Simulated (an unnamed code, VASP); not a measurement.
**SiC (Moissanite 3C): VASP beside the unnamed code**

Aim: how closely do two programs agree when they are given the same cell, functional and k mesh? The cell is taken from a series of runs on this material, whose earlier steps may have relaxed, scaled, displaced or heated it; both programs get it as it stands.

Calculated with the unnamed code; plane waves, with VASP 6.6.1 beside it; PBE.

### 1. Starting point

It takes space group F-43m (No. 216, cubic). The conventional cell has a = 4.402 Å, b = 4.402 Å, c = 4.402 Å, α = 90.00°, β = 90.00°, γ = 90.00°. Nearest to Si lie 4 C at 1.91 Å. Nearest to C lie 4 Si at 1.91 Å. Farther neighbours are not listed.

### 2. VASP: zone-centre phonons, PBE

Second derivatives magnify differences that forces hide, and they need a tight electronic threshold.

Lines of VASP's logs that name or quote its potential files are left out.

Contents of INCAR:

```
SYSTEM = SiC
PREC = Accurate
ENCUT = 600
EDIFF = 1E-08
NELM = 120
ISMEAR = 0
SIGMA = 0.01
LREAL = .FALSE.
ALGO = Normal
GGA = PE
NBANDS = 10
LORBIT = 11
LWAVE = .FALSE.
LCHARG = .FALSE.
ISIF = 2
IBRION = 8
LEPSILON = .TRUE.
LASPH = .TRUE.
GGA_COMPAT = .FALSE.
EFERMI = MIDGAP
KPAR = 2
```

Contents of POSCAR:

```
SiC
1.0
    0.0000000000      2.2007626332      2.2007626332
    2.2007626332      0.0000000000      2.2007626332
    2.2007626332      2.2007626332      0.0000000000
Si C
1 1
Direct
    0.0000000000      0.0000000000      0.0000000000
    0.2500000000      0.2500000000      0.2500000000
```

Contents of KPOINTS:

```
Automatic mesh
0
Gamma
12 12 12
0 0 0
```

Potentials, in the order of the species: Si and C (PBE family, release 64).

Command:

```bash
mpirun -np 2 vasp_std
```

Numbers of over 12 decimals in the logs are rounded to 6 here.

Log:

```text
[banner, memory and clock lines left out]
running    2 mpi-ranks, on    1 nodes
 distrk:  each k-point on    1 cores,    2 groups
 distr:  one band on    1 cores,    1 groups

 POSCAR found type information on POSCAR SiC
 POSCAR found :  2 types and       2 ions
 LDA part: xc-table for (Slater+PW92), standard interpolation
 POSCAR, INCAR and KPOINTS ok, starting setup
 FFT: planning ... GRIDC
 FFT: planning ... GRID_SOFT
 FFT: planning ... GRID
 WAVECAR not read
 entering main loop
       N       E                     dE             d eps       ncg     rms          rms(c)
DAV:   1     0.468014361526E+01    0.46801E+01   -0.43700E+03  1512   0.761E+02
DAV:   2    -0.161465090533E+02   -0.20827E+02   -0.19537E+02  1842   0.117E+02
DAV:   3    -0.168287902877E+02   -0.68228E+00   -0.68070E+00  1722   0.182E+01
DAV:   4    -0.168319489181E+02   -0.31586E-02   -0.31584E-02  1656   0.150E+00
DAV:   5    -0.168319644328E+02   -0.15515E-04   -0.15515E-04  1706   0.997E-02    0.850E+00
DAV:   6    -0.151082070506E+02    0.17238E+01   -0.67077E+00  1500   0.123E+01    0.372E+00
DAV:   7    -0.150664320605E+02    0.41775E-01   -0.33674E-01  1692   0.362E+00    0.172E+00
DAV:   8    -0.150589532653E+02    0.74788E-02   -0.20080E-02  1494   0.102E+00    0.164E-01
DAV:   9    -0.150590927410E+02   -0.13948E-03   -0.15197E-03  1902   0.235E-01    0.111E-01
DAV:  10    -0.150592051878E+02   -0.11245E-03   -0.22478E-04  1592   0.990E-02    0.246E-02
DAV:  11    -0.150592075559E+02   -0.23682E-05   -0.41909E-05  1638   0.356E-02    0.597E-03
DAV:  12    -0.150592079833E+02   -0.42738E-06   -0.16805E-06  1552   0.878E-03    0.993E-04
DAV:  13    -0.150592080244E+02   -0.41117E-07   -0.85519E-08  1600   0.223E-03    0.108E-03
DAV:  14    -0.150592080060E+02    0.18400E-07   -0.61323E-09  1120   0.570E-04    0.332E-04
DAV:  15    -0.150592080080E+02   -0.19596E-08   -0.73874E-10   746   0.202E-04
   1 F= -.15059208E+02 E0= -.15059208E+02  d E =0.000000E+00
 Linear response reoptimize wavefunctions to high precision
DAV:   1    -0.150592080085E+02   -0.55081E-09   -0.49199E-11   828   0.585E-05
DAV:   2    -0.150592080085E+02    0.16598E-10   -0.44869E-12   736   0.168E-05
 Linear response G [H, r] |phi>, progress :
  Direction:   1
       N       E                     dE             d eps       ncg     rms
RMM:   1    -0.411801971904E+02   -0.41180E+02   -0.45148E+01  3696   0.442E+01
RMM:   2    -0.324364288219E+02    0.87438E+01   -0.21991E+00  2315   0.114E+01
RMM:   3    -0.324598155155E+02   -0.23387E-01   -0.16405E-02  2389   0.113E+00
RMM:   4    -0.324604365048E+02   -0.62099E-03    0.77246E-04  2510   0.132E-01
RMM:   5    -0.324605349373E+02   -0.98432E-04    0.11289E-04  2493   0.176E-02
RMM:   6    -0.324605457481E+02   -0.10811E-04    0.11615E-05  2614   0.248E-03
RMM:   7    -0.324605467529E+02   -0.10048E-05    0.13045E-06  2435   0.406E-04
RMM:   8    -0.324605465626E+02    0.19026E-06    0.22187E-06  2080   0.102E-04
RMM:   9    -0.324605464686E+02    0.94073E-07   -0.17602E-07  1792   0.677E-05
RMM:  10    -0.324605464654E+02    0.31430E-08   -0.27221E-06  1591   0.665E-05
RMM:  11    -0.324605464708E+02   -0.54411E-08   -0.42781E-06  1324   0.675E-05
RMM:  12    -0.324605464558E+02    0.15073E-07    0.10321E-06   993   0.675E-05
 Linear response G [H, r] |phi>, progress :
  Direction:   2
       N       E                     dE             d eps       ncg     rms
RMM:   1    -0.386907737825E+02   -0.38691E+02   -0.52995E+01  3706   0.418E+01
RMM:   2    -0.326290491001E+02    0.60617E+01   -0.15089E+00  2289   0.987E+00
RMM:   3    -0.326515777869E+02   -0.22529E-01   -0.55545E-03  2365   0.938E-01
RMM:   4    -0.326524103907E+02   -0.83260E-03    0.85926E-04  2495   0.108E-01
RMM:   5    -0.326525057431E+02   -0.95352E-04    0.11104E-04  2482   0.141E-02
RMM:   6    -0.326525160361E+02   -0.10293E-04    0.12719E-05  2594   0.201E-03
RMM:   7    -0.326525169980E+02   -0.96194E-06    0.31642E-06  2387   0.327E-04
RMM:   8    -0.326525170860E+02   -0.87943E-07    0.16324E-06  2060   0.832E-05
RMM:   9    -0.326525170598E+02    0.26123E-07   -0.44322E-07  1796   0.573E-05
RMM:  10    -0.326525170581E+02    0.17464E-08   -0.59792E-06  1579   0.564E-05
RMM:  11    -0.326525170678E+02   -0.96666E-08   -0.27497E-06  1281   0.568E-05
RMM:  12    -0.326525170927E+02   -0.24978E-07   -0.33279E-06   972   0.570E-05
 Linear response G [H, r] |phi>, progress :
  Direction:   3
       N       E                     dE             d eps       ncg     rms
RMM:   1    -0.257159021531E+02   -0.25716E+02    0.88890E+01  3515   0.429E+01
RMM:   2    -0.223047150833E+02    0.34112E+01   -0.22465E+00  2289   0.107E+01
RMM:   3    -0.223011539106E+02    0.35612E-02   -0.29848E-02  2332   0.111E+00
RMM:   4    -0.223007048585E+02    0.44905E-03   -0.38054E-04  2481   0.133E-01
RMM:   5    -0.223007035164E+02    0.13420E-05   -0.50537E-06  2451   0.186E-02
RMM:   6    -0.223007037744E+02   -0.25792E-06    0.58969E-07  2516   0.273E-03
RMM:   7    -0.223007038530E+02   -0.78650E-07   -0.94992E-07  2341   0.452E-04
RMM:   8    -0.223007038713E+02   -0.18288E-07   -0.38184E-07  2047   0.103E-04
RMM:   9    -0.223007038823E+02   -0.10990E-07   -0.54267E-07  1709   0.563E-05
RMM:  10    -0.223007038829E+02   -0.59798E-09   -0.24316E-06  1481   0.538E-05
[...]
Linear response to external field, progress :
  Direction:   1
       N       E                     dE             d eps       ncg     rms          rms(c)
RMM:   1    -0.361460543685E+00   -0.36146E+00   -0.14511E+00 12851   0.257E+00
RMM:   2    -0.370435370055E+00   -0.89748E-02   -0.27408E-03  8949   0.373E-01    0.889E-01
RMM:   3    -0.364548067807E+00    0.58873E-02   -0.46805E-03  9032   0.419E-01    0.529E-01
RMM:   4    -0.381009051950E+00   -0.16461E-01   -0.60182E-03  9019   0.490E-01    0.875E-02
RMM:   5    -0.384926630416E+00   -0.39176E-02   -0.16747E-04  9063   0.957E-02    0.128E-02
RMM:   6    -0.385127164390E+00   -0.20053E-03   -0.24257E-06  9445   0.119E-02    0.597E-03
RMM:   7    -0.385266992544E+00   -0.13983E-03   -0.78119E-07  9153   0.711E-03    0.510E-04
RMM:   8    -0.385272227375E+00   -0.52348E-05   -0.10018E-08  9835   0.637E-04    0.201E-04
RMM:   9    -0.385271629301E+00    0.59807E-06   -0.22934E-09  9302   0.344E-04    0.327E-05
RMM:  10    -0.385271898094E+00   -0.26879E-06   -0.34011E-11  6196   0.330E-05    0.763E-06
 change of polarisation eV/A/(eV/A) component  1 :     0.713     0.180     0.108
 dielectric tensor                  component  1 :     7.055     1.531     0.914
 Linear response to external field, progress :
  Direction:   2
       N       E                     dE             d eps       ncg     rms          rms(c)
RMM:   1    -0.361460622648E+00   -0.36146E+00   -0.14511E+00 12851   0.257E+00
RMM:   2    -0.370435383796E+00   -0.89748E-02   -0.27403E-03  8947   0.373E-01    0.889E-01
RMM:   3    -0.364547906096E+00    0.58875E-02   -0.46802E-03  9031   0.419E-01    0.529E-01
RMM:   4    -0.381008802655E+00   -0.16461E-01   -0.60176E-03  9020   0.490E-01    0.875E-02
RMM:   5    -0.384926452168E+00   -0.39176E-02   -0.16755E-04  9064   0.957E-02    0.128E-02
RMM:   6    -0.385127035413E+00   -0.20058E-03   -0.24480E-06  9447   0.119E-02    0.597E-03
RMM:   7    -0.385266854549E+00   -0.13982E-03   -0.78760E-07  9160   0.711E-03    0.509E-04
RMM:   8    -0.385272114822E+00   -0.52603E-05   -0.10988E-08  9847   0.636E-04    0.202E-04
RMM:   9    -0.385271520382E+00    0.59444E-06   -0.28065E-09  9301   0.346E-04    0.352E-05
RMM:  10    -0.385271774301E+00   -0.25392E-06   -0.14958E-12  6111   0.313E-05    0.970E-06
 change of polarisation eV/A/(eV/A) component  2 :     0.132     0.713     0.134
 dielectric tensor                  component  2 :     1.119     7.055     1.139
 Linear response to external field, progress :
  Direction:   3
       N       E                     dE             d eps       ncg     rms          rms(c)
RMM:   1    -0.361460816105E+00   -0.36146E+00   -0.14511E+00 12852   0.257E+00
RMM:   2    -0.370435373485E+00   -0.89746E-02   -0.27407E-03  8949   0.373E-01    0.889E-01
RMM:   3    -0.364547868222E+00    0.58875E-02   -0.46810E-03  9032   0.420E-01    0.529E-01
RMM:   4    -0.381008766680E+00   -0.16461E-01   -0.60183E-03  9020   0.490E-01    0.875E-02
RMM:   5    -0.384926432965E+00   -0.39177E-02   -0.16748E-04  9063   0.957E-02    0.128E-02
RMM:   6    -0.385127032563E+00   -0.20060E-03   -0.24306E-06  9441   0.119E-02    0.597E-03
RMM:   7    -0.385266855046E+00   -0.13982E-03   -0.78422E-07  9156   0.711E-03    0.509E-04
RMM:   8    -0.385272116477E+00   -0.52614E-05   -0.10069E-08  9870   0.636E-04    0.202E-04
RMM:   9    -0.385271521827E+00    0.59465E-06   -0.27320E-09  9293   0.346E-04    0.351E-05
RMM:  10    -0.385271775011E+00   -0.25318E-06   -0.12219E-10  6106   0.313E-05    0.964E-06
 change of polarisation eV/A/(eV/A) component  3 :     0.111     0.177     0.713
 dielectric tensor                  component  3 :     0.941     1.504     7.055
 Linear response DOF=           2
 Linear response progress:
  Degree of freedom:   1/  2
       N       E                     dE             d eps       ncg     rms          rms(c)
RMM:   1    -0.158862187620E-01   -0.15886E-01   -0.49989E-03 13403   0.857E-01
RMM:   2    -0.139226199005E-01    0.19636E-02   -0.66792E-04  8616   0.192E-01    0.120E-01
RMM:   3    -0.138035874855E-01    0.11903E-03    0.65673E-05  8780   0.469E-02    0.699E-02
RMM:   4    -0.138284890977E-01   -0.24902E-04    0.75793E-05  8763   0.523E-02    0.842E-03
RMM:   5    -0.138163916515E-01    0.12097E-04    0.12566E-05  8989   0.109E-02    0.178E-03
RMM:   6    -0.138131253637E-01    0.32663E-05    0.26002E-06  9115   0.146E-03    0.716E-04
RMM:   7    -0.138116958451E-01    0.14295E-05    0.71885E-07  9149   0.406E-04    0.972E-05
RMM:   8    -0.138118247509E-01   -0.12891E-06    0.89280E-09  9331   0.968E-05    0.163E-05
RMM:   9    -0.138118511048E-01   -0.26354E-07   -0.30206E-10  9510   0.304E-05    0.997E-06
RMM:  10    -0.138118238973E-01    0.27207E-07   -0.18810E-09  9533   0.709E-06    0.806E-07
RMM:  11    -0.138118231208E-01    0.77656E-09   -0.25243E-09  7186   0.180E-06    0.236E-07
 first order change of Fermi-energy  -0.15795E+01
 force on displaced ion       1 direction 1 : -17.960  -0.000  -0.000
 Born effective charge ion    1 direction 1 :   2.672   0.000   0.000
 Linear response progress:
  Degree of freedom:   2/  2
       N       E                     dE             d eps       ncg     rms          rms(c)
RMM:   1    -0.125248644473E+00   -0.12525E+00    0.67671E-02 12315   0.206E+00
RMM:   2    -0.122847812406E+00    0.24008E-02   -0.22455E-03  8578   0.392E-01    0.189E-01
RMM:   3    -0.123074821620E+00   -0.22701E-03   -0.62584E-04  8443   0.159E-01    0.949E-02
RMM:   4    -0.124150714946E+00   -0.10759E-02   -0.49443E-04  8399   0.136E-01    0.192E-02
RMM:   5    -0.124138033787E+00    0.12681E-04   -0.51547E-06  8991   0.227E-02    0.177E-03
RMM:   6    -0.124143982239E+00   -0.59485E-05    0.86440E-08  9316   0.234E-03    0.970E-04
RMM:   7    -0.124138909258E+00    0.50730E-05    0.12682E-07  9157   0.886E-04    0.740E-05
RMM:   8    -0.124139834325E+00   -0.92507E-06   -0.28458E-09  9530   0.126E-04    0.341E-05
RMM:   9    -0.124139773593E+00    0.60733E-07   -0.98076E-09  9466   0.570E-05    0.487E-06
RMM:  10    -0.124139756484E+00    0.17109E-07    0.65114E-10  9889   0.795E-06    0.301E-06
RMM:  11    -0.124139769419E+00   -0.12935E-07   -0.41851E-09  8358   0.732E-06    0.343E-07
RMM:  12    -0.124139767107E+00    0.23123E-08   -0.42738E-09  6231   0.275E-06    0.103E-07
 first order change of Fermi-energy   0.15798E+01
 force on displaced ion       2 direction 1 : -17.961  -0.000  -0.000
 Born effective charge ion    2 direction 1 :  -2.674   0.000   0.000
 Born effective charges drift removed
 Linear response finished
```

OUTCAR, selected parts (step 2):

```text
ion  position               nearest neighbor table
   1  0.000  0.000  0.000-   2 1.91   2 1.91   2 1.91   2 1.91
   2  0.250  0.250  0.250-   1 1.91   1 1.91   1 1.91   1 1.91

  LATTYP: Found a face centered cubic cell.
 ALAT       =     4.4015252664

 Subroutine GETGRP returns: Found 24 space group operations
 (whereof 24 operations were pure point group operations)

The static configuration has the point symmetry T_d .

 Found     72 irreducible k-points:

   k-points           NKPTS =     72   k-points in BZ     NKDIM =     72   number of bands    NBANDS=     10

   dimension x,y,z NGX =    28 NGY =   28 NGZ =   28
   dimension x,y,z NGXF=    56 NGYF=   56 NGZF=   56

   ENCUT  =  600.0 eV  44.10 Ry    6.64 a.u.   6.22  6.22  6.22*2*pi/ulx,y,z

   NELECT =       8.0000    total number of electrons

 k-points in reciprocal lattice and weights: Automatic mesh
   0.00000000  0.00000000  0.00000000       0.001
   0.08333333  0.00000000  0.00000000       0.005
   0.16666667  0.00000000  0.00000000       0.005
   0.25000000  0.00000000  0.00000000       0.005
   0.33333333  0.00000000  0.00000000       0.005
   0.41666667  0.00000000  0.00000000       0.005
   0.50000000  0.00000000  0.00000000       0.002
   0.08333333  0.08333333  0.00000000       0.003
   0.16666667  0.08333333  0.00000000       0.014
[...]
-0.33333333  0.50000000  0.16666667       0.007
  -0.25000000  0.50000000  0.25000000       0.003

 average (electrostatic) potential at core
       1 -80.7828       2 -45.2073

  Total       -0.4325809     -0.4325809     -0.4325809      0.0000000      0.0000000      0.0000000
  in kB      -32.5108522    -32.5108522    -32.5108522      0.0000000      0.0000000      0.0000000
  external PRESSURE =     -32.5108522 kB  Pullay stress =       0.0000000 kB

  energy-cutoff  :      600.00
  volume of cell :       21.32
      direct lattice vectors                 reciprocal lattice vectors
     0.000000000  2.200762633  2.200762633    -0.227193970  0.227193970  0.227193970
     2.200762633  0.000000000  2.200762633     0.227193970 -0.227193970  0.227193970
     2.200762633  2.200762633  0.000000000     0.227193970  0.227193970 -0.227193970

 POSITION                                       TOTAL-FORCE (eV/Angst)
 -----------------------------------------------------------------------------------
      0.00000      0.00000      0.00000         0.000000      0.000000      0.000000
      1.10038      1.10038      1.10038        -0.000000     -0.000000     -0.000000
 -----------------------------------------------------------------------------------
    total drift:                               -0.000000     -0.000000     -0.000000

 MACROSCOPIC STATIC DIELECTRIC TENSOR (including local field effects in DFT)
 ------------------------------------------------------
           7.055124    -0.000000     0.000000
          -0.000000     7.055124     0.000000
          -0.000000    -0.000000     7.055124
 ------------------------------------------------------

 PIEZOELECTRIC TENSOR (including local field effects)  for field in x, y, z        (C/m^2)
          XX          YY          ZZ          XY          YZ          ZX
  --------------------------------------------------------------------------------
  x     0.00000     0.00000    -0.00000     0.00000    -0.97650     0.00000
  y     0.00000     0.00000    -0.00000     0.00000     0.00000    -0.97650
  z     0.00000    -0.00000     0.00000    -0.97650     0.00000     0.00000

 BORN EFFECTIVE CHARGES (including local field effects) (in |e|, cummulative output)
 ---------------------------------------------------------------------------------
 ion    1
    1     2.67243    -0.00000     0.00000
    2    -0.00000     2.67243     0.00000
    3     0.00000    -0.00000     2.67243
 ion    2
    1    -2.67243     0.00000    -0.00000
    2     0.00000    -2.67243    -0.00000
    3     0.00000     0.00000    -2.67243

 Eigenvectors and eigenvalues of the dynamical matrix
 ----------------------------------------------------

   1 f  =   22.842137 THz   143.521378 2PiTHz  761.931665 cm-1    94.467444 meV
             X         Y         Z           dx          dy          dz
      0.000000  0.000000  0.000000     0.000000    0.547299    0.000000
      1.100381  1.100381  1.100381     0.000000   -0.836937    0.000000

   2 f  =   22.842137 THz   143.521378 2PiTHz  761.931665 cm-1    94.467444 meV
             X         Y         Z           dx          dy          dz
      0.000000  0.000000  0.000000    -0.547299    0.000000    0.000000
      1.100381  1.100381  1.100381     0.836937    0.000000    0.000000

   3 f  =   22.842137 THz   143.521378 2PiTHz  761.931665 cm-1    94.467444 meV
             X         Y         Z           dx          dy          dz
      0.000000  0.000000  0.000000     0.000000    0.000000   -0.547299
      1.100381  1.100381  1.100381     0.000000    0.000000    0.836937

   4 f/i=    0.000507 THz     0.003183 2PiTHz    0.016896 cm-1     0.002095 meV
             X         Y         Z           dx          dy          dz
      0.000000  0.000000  0.000000     0.836937    0.000000    0.000000
      1.100381  1.100381  1.100381     0.547299    0.000000    0.000000

   5 f/i=    0.000507 THz     0.003183 2PiTHz    0.016896 cm-1     0.002095 meV
             X         Y         Z           dx          dy          dz
      0.000000  0.000000  0.000000     0.000000   -0.836937    0.000000
      1.100381  1.100381  1.100381     0.000000   -0.547299    0.000000

   6 f/i=    0.000507 THz     0.003183 2PiTHz    0.016896 cm-1     0.002095 meV
             X         Y         Z           dx          dy          dz
      0.000000  0.000000  0.000000     0.000000    0.000000    0.836937
      1.100381  1.100381  1.100381     0.000000    0.000000    0.547299

 MACROSCOPIC STATIC DIELECTRIC TENSOR IONIC CONTRIBUTION
 ------------------------------------------------------
           3.375306     0.000000     0.000000
           0.000000     3.375306    -0.000000
           0.000000    -0.000000     3.375306
 ------------------------------------------------------

 ELASTIC MODULI CONTR FROM IONIC RELAXATION (kBar)
 Direction    XX          YY          ZZ          XY          YZ          ZX
 --------------------------------------------------------------------------------
 XX          -0.0000      0.0000      0.0000     -0.0000      0.0000     -0.0000
 YY           0.0000     -0.0000     -0.0000     -0.0000     -0.0000      0.0000
 ZZ           0.0000     -0.0000     -0.0000      0.0000     -0.0000     -0.0000
 XY          -0.0000     -0.0000      0.0000   -172.0510     -0.0000      0.0000
 YZ           0.0000     -0.0000     -0.0000     -0.0000   -172.0510      0.0000
 ZX          -0.0000      0.0000     -0.0000      0.0000      0.0000   -172.0510
 --------------------------------------------------------------------------------

 PIEZOELECTRIC TENSOR IONIC CONTR  for field in x, y, z        (C/m^2)
          XX          YY          ZZ          XY          YZ          ZX
  --------------------------------------------------------------------------------
  x    -0.00000     0.00000     0.00000     0.00000     0.71706    -0.00000
  y     0.00000    -0.00000     0.00000    -0.00000    -0.00000     0.71706
  z     0.00000     0.00000    -0.00000     0.71706     0.00000    -0.00000
```

(Part 1 of 2 ends here.)

[Lines on the potential files, build, host, timing and source positions are cut from VASP's logs without a mark.]

[Logs are printed without paths, hosts, clocks, repeated set-up lines and the standing remarks that a program may print on its own settings, such as how far it seeks lower states.]

[Hosts, paths, dates, database ids (printed as entryN), source tags and the programs' standing remarks are cut or masked in the printed files.]

[VASP runs that did not converge can be left out without a line of their own.]
